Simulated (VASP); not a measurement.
# CaAu5 (F-43m) in VASP: notebook

The runs below take CaAu5 through single point, with r2SCAN.

Everything below comes from runs of VASP 6.6.1. Logs are shortened: lines on timing, memory, paths and dates and some standing lists are left out, and cuts for length are marked.

### 1 The cell of the first run

Symmetry: F-43m, No. 216, cubic system. Conventional cell: a = 7.794 Å, b = 7.794 Å, c = 7.794 Å, α = 90.00°, β = 90.00°, γ = 90.00°. Within 4.3 Å of Ca (site symmetry -43m) lie 16 Au at 3.23 to 3.37 Å. Au (site symmetry -43m) has 12 Au at 3.23 Å and 4 Ca at 3.37 Å within 4.2 Å. Au (site symmetry 3m) has 9 Au at 2.75 to 3.23 Å and 3 Ca at 3.23 Å within 3.6 Å.

### 2 Single point, r2SCAN

POSCAR reads:

```
CaAu5
1.0
    0.0000000000      3.8968689299      3.8968689299
    3.8968689299      0.0000000000      3.8968689299
    3.8968689299      3.8968689299      0.0000000000
Ca Au
1 5
Direct
    0.0000000000      0.0000000000      0.0000000000
    0.7500000000      0.7500000000      0.7500000000
    0.3753071074      0.8740786778      0.3753071074
    0.3753071074      0.3753071074      0.8740786778
    0.3753071074      0.3753071074      0.3753071074
    0.8740786778      0.3753071074      0.3753071074
```

INCAR.step1 reads:

```
  ALGO = Normal
  EDIFF = 1E-4
  ENCUT = 520
  GGA = PE
  ISMEAR = 0
  LASPH = True
  LCHARG = False
  LREAL = False
  LWAVE = True
  NBANDS = 42
  NELM = 100
  PREC = Accurate
  SIGMA = 0.1
```

INCAR.step2 reads:

```
  ALGO = Normal
  EDIFF = 1E-7
  ENCUT = 520
  ISIF = 2
  ISMEAR = 0
  ISTART = 1
  LASPH = True
  LCHARG = False
  LMIXTAU = True
  LREAL = False
  LWAVE = False
  METAGGA = R2SCAN
  NBANDS = 42
  NELM = 100
  PREC = Accurate
  SIGMA = 0.1
```

KPOINTS reads:

```
k-points
0
Gamma
  8 8 8
```

Potentials or basis: VASP PAW PBE potentials, release 64 (Ca_sv, Au).

Command:

```console
$ cat potpaw_PBE.64/Ca_sv/POTCAR potpaw_PBE.64/Au/POTCAR > POTCAR
$ cp INCAR.step1 INCAR
$ mpirun -np 1 vasp_std > vasp.out
$ cp INCAR.step2 INCAR
$ mpirun -np 1 vasp_std > vasp.out
```

OUTCAR:

```text
EDIFF = 1E-7
   ENCUT = 520
   ISIF = 2
   ISMEAR = 0
   ISTART = 1
   LASPH = True
   LREAL = False
   METAGGA = R2SCAN
   NELM = 100
   PREC = Accurate

 ion  position               nearest neighbor table
   1  0.000  0.000  0.000-   3 3.23   4 3.23   6 3.23   5 3.23   5 3.23   5 3.23   4 3.23   3 3.23
                             6 3.23   3 3.23   4 3.23   6 3.23   2 3.37   2 3.37   2 3.37   2 3.37
   2  0.750  0.750  0.750-   4 3.23   4 3.23   3 3.23   6 3.23   3 3.23   6 3.23   5 3.23   5 3.23
                             5 3.23   3 3.23   6 3.23   4 3.23   1 3.37   1 3.37   1 3.37   1 3.37
   3  0.375  0.874  0.375-   4 2.75   5 2.75   6 2.75   4 2.76   5 2.76   6 2.76   2 3.23   2 3.23
                             2 3.23   1 3.23   1 3.23   1 3.23
   4  0.375  0.375  0.874-   3 2.75   5 2.75   6 2.75   5 2.76   3 2.76   6 2.76   2 3.23   2 3.23
                             2 3.23   1 3.23   1 3.23   1 3.23
   5  0.375  0.375  0.375-   3 2.75   4 2.75   6 2.75   4 2.76   3 2.76   6 2.76   2 3.23   2 3.23
                             2 3.23   1 3.23   1 3.23   1 3.23
   6  0.874  0.375  0.375-   3 2.75   4 2.75   5 2.75   5 2.76   4 2.76   3 2.76   2 3.23   2 3.23
                             2 3.23   1 3.23   1 3.23   1 3.23

  LATTYP: Found a face centered cubic cell.
 ALAT       =     7.7937378598

  Lattice vectors:

 A1 = (   0.0000000000,   3.8968689299,   3.8968689299)
 A2 = (   3.8968689299,   0.0000000000,   3.8968689299)
 A3 = (   3.8968689299,   3.8968689299,   0.0000000000)

Analysis of symmetry for initial positions (statically):
=====================================================================
 Subroutine PRICEL returns:
 Original cell was already a primitive cell.

 Routine SETGRP: Setting up the symmetry group for a
 face centered cubic supercell.

 Subroutine GETGRP returns: Found 24 space group operations
 (whereof 24 operations were pure point group operations)
 out of a pool of 48 trial point group operations.

The static configuration has the point symmetry T_d .

Analysis of symmetry for dynamics (positions and initial velocities):
=====================================================================
 Subroutine PRICEL returns:
 Original cell was already a primitive cell.

 Routine SETGRP: Setting up the symmetry group for a
 face centered cubic supercell.

 Subroutine GETGRP returns: Found 24 space group operations
 (whereof 24 operations were pure point group operations)
 out of a pool of 48 trial point group operations.

The dynamic configuration has the point symmetry T_d .

 Subroutine INISYM returns: Found 24 space group operations
 (whereof 24 operations are pure point group operations),
 and found     1 'primitive' translations

----------------------------------------------------------------------------------------

                                     Primitive cell

  volume of cell :     118.3525

  direct lattice vectors                    reciprocal lattice vectors
     0.000000000  3.896868930  3.896868930    -0.128308139  0.128308139  0.128308139
     3.896868930  0.000000000  3.896868930     0.128308139 -0.128308139  0.128308139
     3.896868930  3.896868930  0.000000000     0.128308139  0.128308139 -0.128308139

  length of vectors
     5.511004891  5.511004891  5.511004891     0.222236216  0.222236216  0.222236216

  position of ions in fractional coordinates (direct lattice)
     0.000000000  0.000000000  0.000000000
     0.750000000  0.750000000  0.750000000
     0.375307107  0.874078678  0.375307107
     0.375307107  0.375307107  0.874078678
     0.375307107  0.375307107  0.375307107
     0.874078678  0.375307107  0.375307107

  ion indices of the primitive-cell ions
   primitive index   ion index
                 1           1
                 2           2
                 3           3
                 4           4
                 5           5
                 6           6

----------------------------------------------------------------------------------------

 KPOINTS: k-points

Automatic generation of k-mesh.
 Grid dimensions read from file:
 generate k-points for:    8    8    8

 Generating k-lattice:

  Cartesian coordinates                     Fractional coordinates (reciprocal lattice)
    -0.016038517  0.016038517  0.016038517     0.125000000  0.000000000  0.000000000
     0.016038517 -0.016038517  0.016038517     0.000000000  0.125000000  0.000000000
     0.016038517  0.016038517 -0.016038517     0.000000000  0.000000000  0.125000000

  Length of vectors
     0.027779527  0.027779527  0.027779527

  Shift w.r.t. Gamma in fractional coordinates (k-lattice)
     0.000000000  0.000000000  0.000000000

 Subroutine IBZKPT returns following result:
 ===========================================

 Found     29 irreducible k-points:

 Following reciprocal coordinates:
            Coordinates               Weight
  0.000000  0.000000  0.000000      1.000000
  0.125000  0.000000  0.000000      8.000000
  0.250000  0.000000  0.000000      8.000000
  0.375000  0.000000  0.000000      8.000000
  0.500000  0.000000  0.000000      4.000000
  0.125000  0.125000  0.000000      6.000000
[... 16 lines left out ...]
  0.500000  0.250000  0.125000     48.000000
 -0.375000  0.250000  0.125000     24.000000
 [... further k-points ...]
   k-points           NKPTS =     29   k-points in BZ     NKDIM =     29   number of bands    NBANDS=     42
   number of dos      NEDOS =    301   number of ions     NIONS =      6
   total plane-waves  NPLWV =  74088
   dimension x,y,z NGX =    42 NGY =   42 NGZ =   42
   dimension x,y,z NGXF=    84 NGYF=   84 NGZF=   84
   ions per type =               1   5
   NGX,Y,Z   is equivalent  to a cutoff of  12.67, 12.67, 12.67 a.u.
   NGXF,Y,Z  is equivalent  to a cutoff of  25.34, 25.34, 25.34 a.u.
 SYSTEM =  unknown system
   PREC   = accura    normal or accurate (medium, high low for compatibility)
   ISTART =      1    job   : 0-new  1-cont  2-samecut
   ICHARG =      0    charge: 1-file 2-atom 10-const
   ISPIN  =      1    spin polarized calculation?
   LNONCOLLINEAR =      F non collinear calculations
   LSORBIT =      F    spin-orbit coupling
   LASPH  =      T    aspherical Exc in radial PAW
   ENCUT  =  520.0 eV  38.22 Ry    6.18 a.u.  10.25 10.25 10.25*2*pi/ulx,y,z
   NELM   =    100;   NELMIN=  2; NELMDL=  0     # of ELM steps
   EDIFF  = 0.1E-06   stopping-criterion for ELM
   LREAL  =      F    real-space projection
   EDIFFG = 0.1E-05   stopping-criterion for IOM
   NSW    =      0    number of steps for IOM
   IBRION =     -1    ionic relax: 0-MD 1-quasi-New 2-CG
   NFREE  =      0    steps in history (QN), initial steepest desc. (CG)
   ISIF   =      2    stress and relaxation
   ISYM   =      2    0-nonsym 1-usesym 2-fastsym
   POTIM  = 0.5000    time-step for ionic-motion
   TEBEG  =    0.0;   TEEND  =   0.0 temperature during run
   PSTRESS=    0.0 pullay stress
   NELECT =      65.0000    total number of electrons
   NUPDOWN=      -1.0000    fix difference up-down
   EMIN   =  10.00;   EMAX   =-10.00  energy-range for DOS
   EFERMI =   0.00;   METHOD = LEGACY
   ISMEAR =     0;   SIGMA  =   0.10  broadening in eV -4-tet -1-fermi 0-gaus
   EFERMI_NEDOS =   21; number of points for ismear=-14 and -15
   IALGO  =     38    algorithm
   IMIX   =      4    mixing-type and parameters
     AMIX     =   0.40;   BMIX     =  1.00
     AMIX_MAG =   1.60;   BMIX_MAG =  1.00
  volume/ion in A,a.u.               =      19.73       133.11
  Fermi-wavevector in a.u.,A,eV,Ry     =   1.340665  2.533489 24.454862  1.797382
  Thomas-Fermi vector in A             =   2.468960
   LORBIT       =      0    0 simple, 1 ext, 2 COOP (PROOUT), +10 PAW based schemes
   METAGGA = R2SCAN    functional components
   LHFCALC =     F    Hartree Fock is set to
   AEXX    =    0.0000 exact exchange contribution
   IVDW    =     0    specifies the selected vdW correction
   LEPSILON=     F    determine dielectric tensor
   LRPA    =     F    only Hartree local field effects (RPA)
 non-spin polarized calculation
 Gauss-broadening in eV      SIGMA  =   0.10
  energy-cutoff  :      520.00
  volume of cell :      118.35
 maximum number of plane-waves:      3218
 NGX is ok and might be reduce to    42
   NGX = 21   NGY = 21   NGZ = 21

 number of electron      65.0000003 magnetization

 Free energy of the ion-electron system (eV)
  ---------------------------------------------------
  ext. energy  EPLUGINS =         0.00000000
  ---------------------------------------------------
  free energy    TOTEN  =      -262.67565409 eV

  energy without entropy =     -262.66599765  energy(sigma->0) =     -262.67082587

 E-fermi :   7.6441     XC(G=0): -12.3454

 val. band max:        7.6160857653   @ k =   0.5000   0.2500   0.0000
 cond. band min:       7.6638101918   @ k =   0.1250   0.0000   0.0000
 fundamental gap:      0.0477244264
 Fermi energy:         7.6441179989

 k-point     1 :       0.0000    0.0000    0.0000
  band No.  band energies     occupation
      1     -35.5754      2.00000
      2     -15.7172      2.00000
      3     -15.7172      2.00000
      4     -15.7171      2.00000
      5      -2.1436      2.00000
      6       0.0217      2.00000
[... 34 lines left out ...]
     41      13.5585      0.00000
     42      13.5585      0.00000

 k-point     2 :       0.1250    0.0000    0.0000
  band No.  band energies     occupation
      1     -35.5753      2.00000
      2     -15.7180      2.00000
      3     -15.7171      2.00000
      4     -15.7171      2.00000
      5      -2.0083      2.00000
      6       0.1193      2.00000
[... 34 lines left out ...]
     41      13.3734      0.00000
     42      13.3734      0.00000

 k-point     3 :       0.2500    0.0000    0.0000
  band No.  band energies     occupation
      1     -35.5753      2.00000
      2     -15.7198      2.00000
      3     -15.7170      2.00000
      4     -15.7169      2.00000
      5      -1.6409      2.00000
      6       0.3748      2.00000
[... 34 lines left out ...]
     41      13.1143      0.00000
     42      13.1143      0.00000

 k-point     4 :       0.3750    0.0000    0.0000
  band No.  band energies     occupation
      1     -35.5752      2.00000
      2     -15.7215      2.00000
      3     -15.7169      2.00000
      4     -15.7168      2.00000
      5      -1.1956      2.00000
      6       0.6653      2.00000
[... 844 lines left out ...]
     41      13.1597      0.00000
     42      13.6837      0.00000

 k-point    23 :       0.5000    0.2500    0.1250
  band No.  band energies     occupation
      1     -35.5752      2.00000
      2     -15.7208      2.00000
      3     -15.7180      2.00000
      4     -15.7171      2.00000
      5      -0.8541      2.00000
      6       0.6826      2.00000
[... 34 lines left out ...]
     41      13.3217      0.00000
     42      14.0239      0.00000

 k-point    24 :      -0.3750    0.2500    0.1250
  band No.  band energies     occupation
      1     -35.5752      2.00000
      2     -15.7212      2.00000
      3     -15.7181      2.00000
      4     -15.7171      2.00000
      5      -0.6182      2.00000
      6       0.8508      2.00000
[... 34 lines left out ...]
     41      13.3710      0.00000
     42      14.4343      0.00000

 [... further k-points ...]
[... 5 lines left out ...]
  --------------------------------------------------------------------------------------
  -------------------------------------------------------------------------------------
  Total        0.1937941      0.1937941      0.1937941      0.0000000      0.0000000      0.0000000
  in kB        2.6234554      2.6234554      2.6234554      0.0000000      0.0000000      0.0000000
  external PRESSURE =       2.6234554 kB  Pullay stress =       0.0000000 kB

 VOLUME and BASIS-vectors are now :
 -----------------------------------------------------------------------------
  energy-cutoff  :      520.00
  volume of cell :      118.35
      direct lattice vectors                 reciprocal lattice vectors
     0.000000000  3.896868930  3.896868930    -0.128308139  0.128308139  0.128308139
     3.896868930  0.000000000  3.896868930     0.128308139 -0.128308139  0.128308139
     3.896868930  3.896868930  0.000000000     0.128308139  0.128308139 -0.128308139

 POSITION                                       TOTAL-FORCE (eV/Angst)
 -----------------------------------------------------------------------------------
      0.00000      0.00000      0.00000         0.000000      0.000000      0.000000
      5.84530      5.84530      5.84530         0.000000      0.000000      0.000000
      4.86869      2.92505      4.86869         0.000147     -0.000147      0.000147
      4.86869      4.86869      2.92505         0.000147      0.000147     -0.000147
      2.92505      2.92505      2.92505        -0.000147     -0.000147     -0.000147
      2.92505      4.86869      4.86869        -0.000147      0.000147      0.000147
 -----------------------------------------------------------------------------------
    total drift:                                0.000000      0.000000      0.000000

  FREE ENERGIE OF THE ION-ELECTRON SYSTEM (eV)
  ---------------------------------------------------
  free  energy   TOTEN  =      -262.6756540859 eV

  energy  without entropy=     -262.6659976547  energy(sigma->0) =     -262.67082587
```

It took 27 min on 1 thread of AMD EPYC 7R43 (Zen 3), shared host; peak memory 0.31 GiB.

What came out:

- Free energy: -262.6757 eV
- Pressure: 0.3 GPa
- Band gap on the k mesh: zero (an odd number of electrons rules out a gap without spin polarisation)

Caveat: the PAW data sets were made with another functional, which shifts forces and pressure a little; spin-orbit coupling is left out, which moves the levels of the heavy elements.

(Continued in part 2 of 2.)
